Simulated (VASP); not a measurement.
# Tl3Ga2 (R-3m) in VASP: single point with PBEsol

Aim: the single point of Tl3Ga2 with PBEsol.

Program: VASP 6.6.1. These are calculated values, not measurements. Logs are shortened: lines on timing, memory, paths and dates and some standing lists are left out, and cuts for length are marked.

**1. The cell of the first run**

Symmetry: R-3m, No. 166, trigonal system. The conventional cell has a = 4.541 Å, b = 4.541 Å, c = 14.403 Å, α = 90.00°, β = 90.00°, γ = 120.00°. Within 3.7 Å of Tl (site symmetry 3m) lie 7 Tl at 2.77 to 3.32 Å and 7 Ga at 2.78 to 3.22 Å. Tl (site symmetry -3m) has 6 Tl at 2.81 Å and 8 Ga at 2.88 to 3.25 Å within 3.7 Å. Ga (site symmetry 3m) has 11 Tl at 2.78 to 3.25 Å and 3 Ga at 2.79 Å within 3.7 Å.

**2. Single point, PBEsol**

File INCAR:

```
SYSTEM = Tl3Ga2
PREC     = Accurate       ! precision mode
ENCUT    = 520            ! plane-wave cutoff, eV
EDIFF    = 1E-7           ! SCF threshold, eV
ISMEAR   = 0              ! smearing method
SIGMA    = 0.1            ! smearing width, eV
LREAL    = .FALSE.        ! projectors in reciprocal space
LASPH    = .TRUE.         ! aspherical terms in the spheres
NELM     = 80             ! most SCF steps
ALGO     = Fast           ! electronic algorithm
ISIF     = 2              ! what is computed and relaxed
LWAVE    = .FALSE.        ! write WAVECAR
LCHARG   = .TRUE.         ! write CHGCAR
GGA      = PS             ! functional
LELF     = .TRUE.         ! ELF
LVHAR    = .TRUE.       
NBANDS   = 40             ! bands
```

File KPOINTS:

```
regular mesh
0
G
  6 6 6
  0 0 0
```

File POSCAR:

```
Tl3Ga2
1.0
    2.2705814528      1.3109208130      4.8009728323
   -2.2705814528      1.3109208130      4.8009728323
    0.0000000000     -2.6218416260      4.8009728323
Tl Ga
3 2
Direct
    0.4037685603      0.4037685603      0.4037685603
    0.5962314397      0.5962314397      0.5962314397
    0.0000000000      0.0000000000      0.0000000000
    0.8002301188      0.8002301188      0.8002301188
    0.1997698812      0.1997698812      0.1997698812
```

Potentials or basis: VASP PAW PBE potentials, release 64 (Tl_d, Ga_d).

On the command line:

```console
$ cat potpaw_PBE.64/Tl_d/POTCAR potpaw_PBE.64/Ga_d/POTCAR > POTCAR
$ mpirun -np 1 vasp_std > vasp.out
```

OUTCAR:

```text
SYSTEM = Tl3Ga2
   PREC = Accurate
   ENCUT = 520
   EDIFF = 1E-7
   ISMEAR = 0
   LREAL = .FALSE.
   LASPH = .TRUE.
   NELM = 80
   ISIF = 2
   GGA = PS

 ion  position               nearest neighbor table
   1  0.404  0.404  0.404-   2 2.77   4 2.78   4 2.78   4 2.78   3 2.81   3 2.81   3 2.81   5 2.94
                             5 3.22   5 3.22   5 3.22   2 3.32   2 3.32   2 3.32
   2  0.596  0.596  0.596-   1 2.77   5 2.78   5 2.78   5 2.78   3 2.81   3 2.81   3 2.81   4 2.94
                             4 3.22   4 3.22   4 3.22   1 3.32   1 3.32   1 3.32
   3  0.000  0.000  0.000-   2 2.81   2 2.81   1 2.81   1 2.81   2 2.81   1 2.81   5 2.88   4 2.88
                             4 3.25   5 3.25   4 3.25   5 3.25   4 3.25   5 3.25
   4  0.800  0.800  0.800-   1 2.78   1 2.78   1 2.78   5 2.79   5 2.79   5 2.79   3 2.88   2 2.94
                             2 3.22   2 3.22   2 3.22   3 3.25   3 3.25   3 3.25
   5  0.200  0.200  0.200-   2 2.78   2 2.78   2 2.78   4 2.79   4 2.79   4 2.79   3 2.88   1 2.94
                             1 3.22   1 3.22   1 3.22   3 3.25   3 3.25   3 3.25

  LATTYP: Found a trigonal (rhomboedric) cell.
 ALAT       =     5.4702279338
 COS(alpha) =     0.6554174173

  Lattice vectors:

 A1 = (   2.2705814528,   1.3109208130,   4.8009728323)
 A2 = (  -2.2705814528,   1.3109208130,   4.8009728323)
 A3 = (   0.0000000000,  -2.6218416260,   4.8009728323)

Analysis of symmetry for initial positions (statically):
=====================================================================
 Subroutine PRICEL returns:
 Original cell was already a primitive cell.

 Routine SETGRP: Setting up the symmetry group for a
 trigonal (rhombohedral) supercell.

 Subroutine GETGRP returns: Found 12 space group operations
 (whereof 12 operations were pure point group operations)
 out of a pool of 12 trial point group operations.

The static configuration has the point symmetry D_3d.

Analysis of symmetry for dynamics (positions and initial velocities):
=====================================================================
 Subroutine PRICEL returns:
 Original cell was already a primitive cell.

 Routine SETGRP: Setting up the symmetry group for a
 trigonal (rhombohedral) supercell.

 Subroutine GETGRP returns: Found 12 space group operations
 (whereof 12 operations were pure point group operations)
 out of a pool of 12 trial point group operations.

The dynamic configuration has the point symmetry D_3d.

 Subroutine INISYM returns: Found 12 space group operations
 (whereof 12 operations are pure point group operations),
 and found     1 'primitive' translations

----------------------------------------------------------------------------------------
[... 101 lines left out ...]
   EDIFFG = 0.1E-05   stopping-criterion for IOM
   NSW    =      0    number of steps for IOM
   IBRION =     -1    ionic relax: 0-MD 1-quasi-New 2-CG
   NFREE  =      0    steps in history (QN), initial steepest desc. (CG)
   ISIF   =      2    stress and relaxation
   ISYM   =      2    0-nonsym 1-usesym 2-fastsym
   POTIM  = 0.5000    time-step for ionic-motion
   TEBEG  =    0.0;   TEEND  =   0.0 temperature during run
   PSTRESS=    0.0 pullay stress
   NELECT =      65.0000    total number of electrons
   NUPDOWN=      -1.0000    fix difference up-down
   EMIN   =  10.00;   EMAX   =-10.00  energy-range for DOS
   EFERMI =   0.00;   METHOD = LEGACY
   ISMEAR =     0;   SIGMA  =   0.10  broadening in eV -4-tet -1-fermi 0-gaus
   EFERMI_NEDOS =   21; number of points for ismear=-14 and -15
   IALGO  =     68    algorithm
   IMIX   =      4    mixing-type and parameters
     AMIX     =   0.40;   BMIX     =  1.00
     AMIX_MAG =   1.60;   BMIX_MAG =  1.00
  volume/ion in A,a.u.               =      17.15       115.72
  Fermi-wavevector in a.u.,A,eV,Ry     =   1.492730  2.820851 30.317086  2.228243
  Thomas-Fermi vector in A             =   2.605221
   LORBIT       =      0    0 simple, 1 ext, 2 COOP (PROOUT), +10 PAW based schemes
   GGA     = PS    functional components
   LHFCALC =     F    Hartree Fock is set to
   AEXX    =    0.0000 exact exchange contribution
   IVDW    =     0    specifies the selected vdW correction
   LEPSILON=     F    determine dielectric tensor
   LRPA    =     F    only Hartree local field effects (RPA)
 non-spin polarized calculation
 RMM-DIIS sequential band-by-band and
 Gauss-broadening in eV      SIGMA  =   0.10
  energy-cutoff  :      520.00
  volume of cell :       85.74
 maximum number of plane-waves:      2334
 NGX is ok and might be reduce to    42
   NGX = 21   NGY = 21   NGZ = 21

 number of electron      64.9999999 magnetization

 Free energy of the ion-electron system (eV)
  ---------------------------------------------------
  ext. energy  EPLUGINS =         0.00000000
  ---------------------------------------------------
  free energy    TOTEN  =       -10.67397332 eV

  energy without entropy =      -10.66542135  energy(sigma->0) =      -10.66969733

 E-fermi :  10.6676     XC(G=0): -12.5775

 val. band max:       10.5204689337   @ k =   0.3333   0.3333   0.3333
 cond. band min:      10.6736134664   @ k =  -0.3333   0.3333   0.3333
 fundamental gap:      0.1531445328
 Fermi energy:        10.6675880123

 k-point     1 :       0.0000    0.0000    0.0000
  band No.  band energies     occupation
      1      -4.4867      2.00000
      2      -4.4867      2.00000
      3      -4.4620      2.00000
      4      -4.4620      2.00000
      5      -4.3978      2.00000
      6      -4.3931      2.00000
[... 1021 lines left out ...]
     39      17.1404      0.00000
     40      17.7591      0.00000

 [... further k-points ...]
[... 5 lines left out ...]
  --------------------------------------------------------------------------------------
  -------------------------------------------------------------------------------------
  Total       23.4999902     23.4999902     19.4237868     -0.0000000      0.0000000      0.0000000
  in kB      439.1210127    439.1210127    362.9530433     -0.0000000      0.0000000      0.0000000
  external PRESSURE =     413.7316896 kB  Pullay stress =       0.0000000 kB

 VOLUME and BASIS-vectors are now :
 -----------------------------------------------------------------------------
  energy-cutoff  :      520.00
  volume of cell :       85.74
      direct lattice vectors                 reciprocal lattice vectors
     2.270581453  1.310920813  4.800972832     0.220207912  0.127137097  0.069430373
    -2.270581453  1.310920813  4.800972832    -0.220207912  0.127137097  0.069430373
     0.000000000 -2.621841626  4.800972832     0.000000000 -0.254274194  0.069430373

 POSITION                                       TOTAL-FORCE (eV/Angst)
 -----------------------------------------------------------------------------------
      0.00000      0.00000      5.81545         0.000000     -0.000000     -0.086603
      0.00000      0.00000      8.58747         0.000000      0.000000      0.086603
      0.00000      0.00000      0.00000         0.000000      0.000000      0.000000
      0.00000      0.00000     11.52565         0.000000     -0.000000      0.540103
      0.00000      0.00000      2.87727         0.000000     -0.000000     -0.540103
 -----------------------------------------------------------------------------------
    total drift:                               -0.000000     -0.000000      0.000000

  FREE ENERGIE OF THE ION-ELECTRON SYSTEM (eV)
  ---------------------------------------------------
  free  energy   TOTEN  =       -10.6739733196 eV

  energy  without entropy=      -10.6654213458  energy(sigma->0) =      -10.66969733
```

OSZICAR:

```text
N       E                     dE             d eps       ncg     rms          rms(c)
DAV:   1     0.599360419996E+03    0.59936E+03   -0.31457E+04  2904   0.255E+03
DAV:   2     0.552228828997E+02   -0.54414E+03   -0.51939E+03  2616   0.625E+02
DAV:   3    -0.921727475518E+01   -0.64440E+02   -0.63104E+02  2832   0.165E+02
DAV:   4    -0.111581487173E+02   -0.19409E+01   -0.19334E+01  3016   0.312E+01
DAV:   5    -0.112084057373E+02   -0.50257E-01   -0.50252E-01  3280   0.489E+00    0.177E+01
RMM:   6    -0.107649415467E+02    0.44346E+00   -0.70183E-01  3229   0.502E+00    0.113E+01
RMM:   7    -0.106925588413E+02    0.72383E-01   -0.55130E-01  3363   0.453E+00    0.183E+00
RMM:   8    -0.106735189140E+02    0.19040E-01   -0.58664E-02  3089   0.174E+00    0.210E-01
RMM:   9    -0.106738229114E+02   -0.30400E-03   -0.92009E-03  3535   0.672E-01    0.740E-02
RMM:  10    -0.106739429157E+02   -0.12000E-03   -0.17569E-03  3890   0.291E-01    0.380E-02
RMM:  11    -0.106739664860E+02   -0.23570E-04   -0.37785E-04  3852   0.128E-01    0.213E-02
RMM:  12    -0.106739717772E+02   -0.52912E-05   -0.84275E-05  3949   0.576E-02    0.420E-03
RMM:  13    -0.106739732725E+02   -0.14953E-05   -0.19288E-05  4081   0.266E-02    0.275E-03
RMM:  14    -0.106739732808E+02   -0.83382E-08   -0.55829E-06  3590   0.136E-02    0.781E-04
RMM:  15    -0.106739733846E+02   -0.10379E-06   -0.16515E-06  2883   0.729E-03    0.498E-04
RMM:  16    -0.106739733196E+02    0.65016E-07   -0.54606E-07  2123   0.440E-03
   1 F= -.10673973E+02 E0= -.10669697E+02  d E =-.855197E-02
```

stdout:

```text
POSCAR found type information on POSCAR TlGa
 POSCAR found :  2 types and       5 ions
 scaLAPACK will be used
 -----------------------------------------------------------------------------
|                                                                             |
|                                                                             |
|     You enforced a specific xc type in the INCAR file but a different       |
|     I HOPE YOU KNOW WHAT YOU ARE DOING!                                     |
|                                                                             |
 -----------------------------------------------------------------------------

 LDA part: xc-table for (Slater+PW92), standard interpolation
 POSCAR, INCAR and KPOINTS ok, starting setup
 FFT: planning ... GRIDC
 FFT: planning ... GRID_SOFT
 FFT: planning ... GRID
 WAVECAR not read
 entering main loop
WARNING in EDDRMM: call to ZHEGV failed, returncode =   8  4     39
```

Run time: 4.4 min. Hardware: 1 thread of Intel Xeon Platinum 8259CL at 2.50GHz (Skylake/Cascade Lake), shared host; peak memory 0.3 GiB.

Results:

```yaml
Free_energy: -10.6740 eV
Pressure: 41.4 GPa
Largest_force: 0.540 eV/Å
```

Forces on the atoms (eV/Å):
```
Tl   0.000  0.000 -0.087
Tl   0.000  0.000  0.087
Tl   0.000  0.000  0.000
Ga   0.000  0.000  0.540
Ga   0.000  0.000 -0.540
```

Caveat: the PAW data sets were made with another functional, which shifts forces and pressure a little; spin-orbit coupling is left out, which moves the levels of the heavy elements.
